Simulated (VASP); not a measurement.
# LiScTl2Cl6 (Fm-3m) in VASP: a series of runs

The runs below take LiScTl2Cl6 through single point, with r2SCAN.

Everything below comes from runs of VASP 6.6.1. Logs are shortened: lines on timing, memory, paths and dates and some standing lists are left out, and cuts for length are marked.

### 1 The cell of the first run

Symmetry: Fm-3m, No. 225, cubic system. Conventional cell: a = 9.943 Å, b = 9.943 Å, c = 9.943 Å, α = 90.00°, β = 90.00°, γ = 90.00°. Within 3.3 Å of Li (site symmetry m-3m) lie 6 Cl at 2.53 Å. Sc (site symmetry m-3m) has 6 Cl at 2.44 Å within 3.2 Å. Within 4.6 Å of Tl (site symmetry -43m) lie 12 Cl at 3.52 Å and 4 Li at 4.31 Å and 4 Sc at 4.31 Å. Within 3.2 Å of Cl (site symmetry 4mm) lie 1 Sc at 2.44 Å and 1 Li at 2.53 Å.

### 2 Single point, r2SCAN

POSCAR

```
LiScTl2Cl6
1.0
    0.0000000000      4.9714739503      4.9714739503
    4.9714739503      0.0000000000      4.9714739503
    4.9714739503      4.9714739503      0.0000000000
Li Sc Tl Cl
1 1 2 6
Direct
    0.5000000000      0.5000000000      0.5000000000
    0.0000000000      0.0000000000      0.0000000000
    0.2500000000      0.2500000000      0.2500000000
    0.7500000000      0.7500000000      0.7500000000
    0.7541960000      0.2458040000      0.2458040000
    0.2458040000      0.7541960000      0.7541960000
    0.2458040000      0.7541960000      0.2458040000
    0.7541960000      0.2458040000      0.7541960000
    0.2458040000      0.2458040000      0.7541960000
    0.7541960000      0.7541960000      0.2458040000
```

INCAR.step1

```
PREC = Accurate ; ENCUT = 520
ISMEAR = 0 ; SIGMA = 0.05
LREAL = False ; LASPH = True
NELM = 80 ; NBANDS = 52
GGA = PE ; ALGO = Normal
EDIFF = 1E-4 ; LWAVE = True
LCHARG = False
```

INCAR.step2

```
PREC = Accurate ; ENCUT = 520
EDIFF = 1E-6 ; ISMEAR = 0
SIGMA = 0.05 ; LREAL = False
LASPH = True ; NELM = 80
ALGO = Normal ; ISIF = 2
LWAVE = False ; LCHARG = True
METAGGA = R2SCAN ; LMIXTAU = True
LELF = True ; LVHAR = True
NBANDS = 52 ; ISTART = 1
```

KPOINTS

```
regular mesh
0
Gamma
  4 4 4
```

Potentials or basis: VASP PAW PBE potentials, release 64 (Li_sv, Sc_sv, Tl_d, Cl).

Run with:

```bash
> cat potpaw_PBE.64/Li_sv/POTCAR potpaw_PBE.64/Sc_sv/POTCAR potpaw_PBE.64/Tl_d/POTCAR potpaw_PBE.64/Cl/POTCAR > POTCAR
> cp INCAR.step1 INCAR
> mpirun -np 1 vasp_std > vasp.out
> cp INCAR.step2 INCAR
> mpirun -np 1 vasp_std > vasp.out
```

OUTCAR:

```text
PREC = Accurate
   ENCUT = 520
   EDIFF = 1E-6
   ISMEAR = 0
   LREAL = False
   LASPH = True
   NELM = 80
   ISIF = 2
   METAGGA = R2SCAN
   ISTART = 1

 ion  position               nearest neighbor table
   1  0.500  0.500  0.500-   5 2.53   6 2.53   7 2.53   8 2.53   9 2.53  10 2.53
   2  0.000  0.000  0.000-   5 2.44   6 2.44   7 2.44   8 2.44   9 2.44  10 2.44
   3  0.250  0.250  0.250-
   4  0.750  0.750  0.750-
   5  0.754  0.246  0.246-   2 2.44   1 2.53
   6  0.246  0.754  0.754-   2 2.44   1 2.53
   7  0.246  0.754  0.246-   2 2.44   1 2.53
   8  0.754  0.246  0.754-   2 2.44   1 2.53
   9  0.246  0.246  0.754-   2 2.44   1 2.53
  10  0.754  0.754  0.246-   2 2.44   1 2.53

  LATTYP: Found a face centered cubic cell.
 ALAT       =     9.9429479006

  Lattice vectors:

 A1 = (   0.0000000000,   4.9714739503,   4.9714739503)
 A2 = (   4.9714739503,   0.0000000000,   4.9714739503)
 A3 = (   4.9714739503,   4.9714739503,   0.0000000000)

Analysis of symmetry for initial positions (statically):
=====================================================================
 Subroutine PRICEL returns:
 Original cell was already a primitive cell.

 Routine SETGRP: Setting up the symmetry group for a
 face centered cubic supercell.

 Subroutine GETGRP returns: Found 48 space group operations
 (whereof 48 operations were pure point group operations)
 out of a pool of 48 trial point group operations.

The static configuration has the point symmetry O_h .

Analysis of symmetry for dynamics (positions and initial velocities):
=====================================================================
 Subroutine PRICEL returns:
 Original cell was already a primitive cell.

 Routine SETGRP: Setting up the symmetry group for a
 face centered cubic supercell.

 Subroutine GETGRP returns: Found 48 space group operations
 (whereof 48 operations were pure point group operations)
 out of a pool of 48 trial point group operations.

The dynamic configuration has the point symmetry O_h .

 Subroutine INISYM returns: Found 48 space group operations
 (whereof 48 operations are pure point group operations),
 and found     1 'primitive' translations

----------------------------------------------------------------------------------------

                                     Primitive cell

  volume of cell :     245.7455

  direct lattice vectors                    reciprocal lattice vectors
     0.000000000  4.971473950  4.971473950    -0.100573795  0.100573795  0.100573795
     4.971473950  0.000000000  4.971473950     0.100573795 -0.100573795  0.100573795
     4.971473950  4.971473950  0.000000000     0.100573795  0.100573795 -0.100573795

  length of vectors
     7.030725885  7.030725885  7.030725885     0.174198922  0.174198922  0.174198922

  position of ions in fractional coordinates (direct lattice)
     0.500000000  0.500000000  0.500000000
     0.000000000  0.000000000  0.000000000
     0.250000000  0.250000000  0.250000000
     0.750000000  0.750000000  0.750000000
     0.754196000  0.245804000  0.245804000
     0.245804000  0.754196000  0.754196000
     0.245804000  0.754196000  0.245804000
     0.754196000  0.245804000  0.754196000
     0.245804000  0.245804000  0.754196000
     0.754196000  0.754196000  0.245804000

  ion indices of the primitive-cell ions
   primitive index   ion index
                 1           1
                 2           2
                 3           3
                 4           4
                 5           5
                 6           6
                 7           7
                 8           8
                 9           9
                10          10

----------------------------------------------------------------------------------------

 KPOINTS: regular mesh

Automatic generation of k-mesh.
 Grid dimensions read from file:
 generate k-points for:    4    4    4

 Generating k-lattice:

  Cartesian coordinates                     Fractional coordinates (reciprocal lattice)
    -0.025143449  0.025143449  0.025143449     0.250000000  0.000000000  0.000000000
     0.025143449 -0.025143449  0.025143449     0.000000000  0.250000000  0.000000000
     0.025143449  0.025143449 -0.025143449     0.000000000  0.000000000  0.250000000

  Length of vectors
     0.043549731  0.043549731  0.043549731

  Shift w.r.t. Gamma in fractional coordinates (k-lattice)
     0.000000000  0.000000000  0.000000000

 Subroutine IBZKPT returns following result:
 ===========================================

 Found      8 irreducible k-points:

 Following reciprocal coordinates:
            Coordinates               Weight
  0.000000  0.000000  0.000000      1.000000
  0.250000  0.000000  0.000000      8.000000
  0.500000  0.000000  0.000000      4.000000
  0.250000  0.250000  0.000000      6.000000
  0.500000  0.250000  0.000000     24.000000
 -0.250000  0.250000  0.000000     12.000000
  0.500000  0.500000  0.000000      3.000000
 -0.250000  0.500000  0.250000      6.000000
   k-points           NKPTS =      8   k-points in BZ     NKDIM =      8   number of bands    NBANDS=     52
   number of dos      NEDOS =    301   number of ions     NIONS =     10
   total plane-waves  NPLWV = 157464
   dimension x,y,z NGX =    54 NGY =   54 NGZ =   54
   dimension x,y,z NGXF=   108 NGYF=  108 NGZF=  108
   ions per type =               1   1   2   6
   NGX,Y,Z   is equivalent  to a cutoff of  12.77, 12.77, 12.77 a.u.
   NGXF,Y,Z  is equivalent  to a cutoff of  25.54, 25.54, 25.54 a.u.
 SYSTEM =  unknown system
   PREC   = accura    normal or accurate (medium, high low for compatibility)
   ISTART =      1    job   : 0-new  1-cont  2-samecut
   ICHARG =      0    charge: 1-file 2-atom 10-const
   ISPIN  =      1    spin polarized calculation?
   LNONCOLLINEAR =      F non collinear calculations
   LSORBIT =      F    spin-orbit coupling
   LASPH  =      T    aspherical Exc in radial PAW
   ENCUT  =  520.0 eV  38.22 Ry    6.18 a.u.  13.07 13.07 13.07*2*pi/ulx,y,z
   NELM   =     80;   NELMIN=  2; NELMDL=  0     # of ELM steps
   EDIFF  = 0.1E-05   stopping-criterion for ELM
   LREAL  =      F    real-space projection
   EDIFFG = 0.1E-04   stopping-criterion for IOM
   NSW    =      0    number of steps for IOM
   IBRION =     -1    ionic relax: 0-MD 1-quasi-New 2-CG
   NFREE  =      0    steps in history (QN), initial steepest desc. (CG)
   ISIF   =      2    stress and relaxation
   ISYM   =      2    0-nonsym 1-usesym 2-fastsym
   POTIM  = 0.5000    time-step for ionic-motion
   TEBEG  =    0.0;   TEEND  =   0.0 temperature during run
   PSTRESS=    0.0 pullay stress
   NELECT =      82.0000    total number of electrons
   NUPDOWN=      -1.0000    fix difference up-down
   EMIN   =  10.00;   EMAX   =-10.00  energy-range for DOS
   EFERMI =   0.00;   METHOD = LEGACY
   ISMEAR =     0;   SIGMA  =   0.05  broadening in eV -4-tet -1-fermi 0-gaus
   EFERMI_NEDOS =   21; number of points for ismear=-14 and -15
   IALGO  =     38    algorithm
   IMIX   =      4    mixing-type and parameters
     AMIX     =   0.40;   BMIX     =  1.00
     AMIX_MAG =   1.60;   BMIX_MAG =  1.00
  volume/ion in A,a.u.               =      24.57       165.84
  Fermi-wavevector in a.u.,A,eV,Ry     =   1.135493  2.145770 17.542580  1.289343
  Thomas-Fermi vector in A             =   2.272197
   LORBIT       =      0    0 simple, 1 ext, 2 COOP (PROOUT), +10 PAW based schemes
   METAGGA = R2SCAN    functional components
   LHFCALC =     F    Hartree Fock is set to
   AEXX    =    0.0000 exact exchange contribution
   IVDW    =     0    specifies the selected vdW correction
   LEPSILON=     F    determine dielectric tensor
   LRPA    =     F    only Hartree local field effects (RPA)
 non-spin polarized calculation
 Gauss-broadening in eV      SIGMA  =   0.05
  energy-cutoff  :      520.00
  volume of cell :      245.75
 maximum number of plane-waves:      6652
 NGX is ok and might be reduce to    54
   NGX = 27   NGY = 27   NGZ = 27

 number of electron      81.9999995 magnetization

 Free energy of the ion-electron system (eV)
  ---------------------------------------------------
  ext. energy  EPLUGINS =         0.00000000
  ---------------------------------------------------
  free energy    TOTEN  =      -175.26404121 eV

  energy without entropy =     -175.26404121  energy(sigma->0) =     -175.26404121

 E-fermi :   1.0464     XC(G=0):  -9.3448

 val. band max:        0.7924441123   @ k =   0.5000   0.5000   0.0000
 cond. band min:       5.1410705774   @ k =   0.0000   0.0000   0.0000
 fundamental gap:      4.3486264651
 Fermi energy:         1.0463653518

 k-point     1 :       0.0000    0.0000    0.0000
  band No.  band energies     occupation
      1     -49.2050      2.00000
      2     -44.4426      2.00000
      3     -26.8771      2.00000
      4     -26.8771      2.00000
      5     -26.8771      2.00000
      6     -13.4298      2.00000
[... 44 lines left out ...]
     51       8.2306      0.00000
     52       8.2306      0.00000

 k-point     2 :       0.2500    0.0000    0.0000
  band No.  band energies     occupation
      1     -49.2050      2.00000
      2     -44.4425      2.00000
      3     -26.8771      2.00000
      4     -26.8771      2.00000
      5     -26.8771      2.00000
      6     -13.3500      2.00000
[... 44 lines left out ...]
     51       7.7347      0.00000
     52       7.7347      0.00000
[... 273 lines left out ...]
     51       7.3092      0.00000
     52       7.3092      0.00000

 k-point     8 :      -0.2500    0.5000    0.2500
  band No.  band energies     occupation
      1     -49.2050      2.00000
      2     -44.4426      2.00000
      3     -26.8771      2.00000
      4     -26.8771      2.00000
      5     -26.8771      2.00000
      6     -13.1446      2.00000
[... 44 lines left out ...]
     51       7.0301      0.00000
     52       7.0301      0.00000

------------------------ aborting loop because EDIFF is reached ----------------------------------------

  FORCE on cell =-STRESS in cart. coord.  units (eV):
  Direction    XX          YY          ZZ          XY          YZ          ZX
  --------------------------------------------------------------------------------------
  -------------------------------------------------------------------------------------
  Total        1.8442679      1.8442679      1.8442679      0.0000000     -0.0000000      0.0000000
  in kB       12.0240037     12.0240037     12.0240037      0.0000000     -0.0000000      0.0000000
  external PRESSURE =      12.0240037 kB  Pullay stress =       0.0000000 kB

 VOLUME and BASIS-vectors are now :
 -----------------------------------------------------------------------------
  energy-cutoff  :      520.00
  volume of cell :      245.75
      direct lattice vectors                 reciprocal lattice vectors
     0.000000000  4.971473950  4.971473950    -0.100573795  0.100573795  0.100573795
     4.971473950  0.000000000  4.971473950     0.100573795 -0.100573795  0.100573795
     4.971473950  4.971473950  0.000000000     0.100573795  0.100573795 -0.100573795

 POSITION                                       TOTAL-FORCE (eV/Angst)
 -----------------------------------------------------------------------------------
      4.97147      4.97147      4.97147        -0.000000     -0.000000     -0.000000
      0.00000      0.00000      0.00000        -0.000000     -0.000000     -0.000000
      2.48574      2.48574      2.48574        -0.000000     -0.000000     -0.000000
      7.45721      7.45721      7.45721        -0.000000     -0.000000     -0.000000
      2.44402      4.97147      4.97147         0.372106     -0.000000     -0.000000
      7.49893      4.97147      4.97147        -0.372106     -0.000000     -0.000000
      4.97147      2.44402      4.97147        -0.000000      0.372106     -0.000000
      4.97147      7.49893      4.97147        -0.000000     -0.372106     -0.000000
      4.97147      4.97147      2.44402        -0.000000     -0.000000      0.372106
      4.97147      4.97147      7.49893        -0.000000     -0.000000     -0.372106
 -----------------------------------------------------------------------------------
    total drift:                               -0.000000     -0.000000      0.000000

  FREE ENERGIE OF THE ION-ELECTRON SYSTEM (eV)
  ---------------------------------------------------
  free  energy   TOTEN  =      -175.2640412097 eV

  energy  without entropy=     -175.2640412097  energy(sigma->0) =     -175.26404121
```

Wall time 17 min (1 thread of Oxide Virtual Turin-like, shared host); peak memory 0.47 GiB.

Results:

- Free energy: -175.2640 eV
- Largest force: 0.372 eV/Å
- Band gap on the k mesh: 4.35 eV (least direct gap 4.36 eV)

Forces in eV/Å, atoms in the order of the input:
```
Li   0.000  0.000  0.000
Sc   0.000  0.000  0.000
Tl   0.000  0.000  0.000
Tl   0.000  0.000  0.000
Cl   0.372  0.000  0.000
Cl  -0.372  0.000  0.000
Cl   0.000  0.372  0.000
Cl   0.000 -0.372  0.000
Cl   0.000  0.000  0.372
Cl   0.000  0.000 -0.372
```

Caveat: the cutoff is under 1.25 times the usual one of these potentials, so pressure, stress and relaxed cells hold a basis-set (Pulay) error; the PAW data sets were made with another functional, which shifts forces and pressure a little; spin-orbit coupling is left out, which moves the levels of the heavy elements. A k mesh can miss the band edges.

### 3 Single point, r2SCAN

This run uses another cell than the first one, of 26.14 Å³/atom.

POSCAR, as its differences from that of step 2:

```diff
@@ -2,5 +2,5 @@
 1.0
-    0.0000000000      4.9714739503      4.9714739503
-    4.9714739503      0.0000000000      4.9714739503
-    4.9714739503      4.9714739503      0.0000000000
+    0.0000000000      5.0750760000      5.0750760000
+    5.0750760000      0.0000000000      5.0750760000
+    5.0750760000      5.0750760000      0.0000000000
 Li Sc Tl Cl
```

INCAR.step1

```
SYSTEM = LiScTl2Cl6
PREC     = Accurate       ! precision mode
ENCUT    = 520            ! plane-wave cutoff, eV
ISMEAR   = 0              ! smearing method
SIGMA    = 0.05           ! smearing width, eV
LREAL    = .False.        ! projectors in reciprocal space
LASPH    = .True.         ! aspherical terms in the spheres
NELM     = 80             ! most SCF steps
NBANDS   = 52             ! bands
GGA      = PE             ! functional
ALGO     = Normal         ! electronic algorithm
EDIFF    = 1E-4           ! SCF threshold, eV
LWAVE    = .True.         ! write WAVECAR
LCHARG   = .False.        ! write CHGCAR
```

INCAR.step2

```
SYSTEM = LiScTl2Cl6
PREC     = Accurate       ! precision mode
ENCUT    = 520            ! plane-wave cutoff, eV
EDIFF    = 1E-7           ! SCF threshold, eV
ISMEAR   = 0              ! smearing method
SIGMA    = 0.05           ! smearing width, eV
LREAL    = .False.        ! projectors in reciprocal space
LASPH    = .True.         ! aspherical terms in the spheres
NELM     = 80             ! most SCF steps
ALGO     = Normal         ! electronic algorithm
ISIF     = 2              ! what is computed and relaxed
LWAVE    = .False.        ! write WAVECAR
LCHARG   = .False.        ! write CHGCAR
METAGGA  = R2SCAN         ! meta-GGA
LMIXTAU  = .True.       
NBANDS   = 52             ! bands
ISTART   = 1
```

KPOINTS

```
regular mesh
0
Gamma
  4 4 4
  0 0 0
```

Potentials or basis: VASP PAW PBE potentials, release 64 (Li_sv, Sc_sv, Tl_d, Cl).

Run with:

```bash
> cat potpaw_PBE.64/Li_sv/POTCAR potpaw_PBE.64/Sc_sv/POTCAR potpaw_PBE.64/Tl_d/POTCAR potpaw_PBE.64/Cl/POTCAR > POTCAR
> cp INCAR.step1 INCAR
> mpirun -np 1 vasp_std > vasp.out
> cp INCAR.step2 INCAR
> mpirun -np 1 vasp_std > vasp.out
```

Wall time 17 min (1 thread of Oxide Virtual Turin-like, shared host); peak memory 0.47 GiB.

It converged, with:

```yaml
Free_energy: -175.2680 eV
Band_gap_on_the_k_mesh: 4.21 eV (least direct gap 4.21 eV)
```

Forces in eV/Å, atoms in the order of the input:
```
Li   0.000  0.000  0.000
Sc   0.000  0.000  0.000
Tl   0.000  0.000  0.000
Tl   0.000  0.000  0.000
Cl   0.003  0.000  0.000
Cl  -0.003  0.000  0.000
Cl   0.000  0.003  0.000
Cl   0.000 -0.003  0.000
Cl   0.000  0.000  0.003
Cl   0.000  0.000 -0.003
```

Levels at points of the mesh, in eV from the valence-band top:
```
           k point  band 39  band 40  band 41  band 42  band 43  band 44
(0.00, 0.00, 0.00)    -0.01    -0.01    -0.01     4.21     4.21     4.21
(0.50, 0.00, 0.00)    -0.38    -0.38    -0.32     4.23     4.40     4.40
(0.50, 0.50, 0.00)    -0.49    -0.17     0.00     4.30     4.58     4.58
```

Caveat: the cutoff is under 1.25 times the usual one of these potentials, so pressure, stress and relaxed cells hold a basis-set (Pulay) error; the PAW data sets were made with another functional, which shifts forces and pressure a little; spin-orbit coupling is left out, which moves the levels of the heavy elements. A k mesh can miss the band edges.
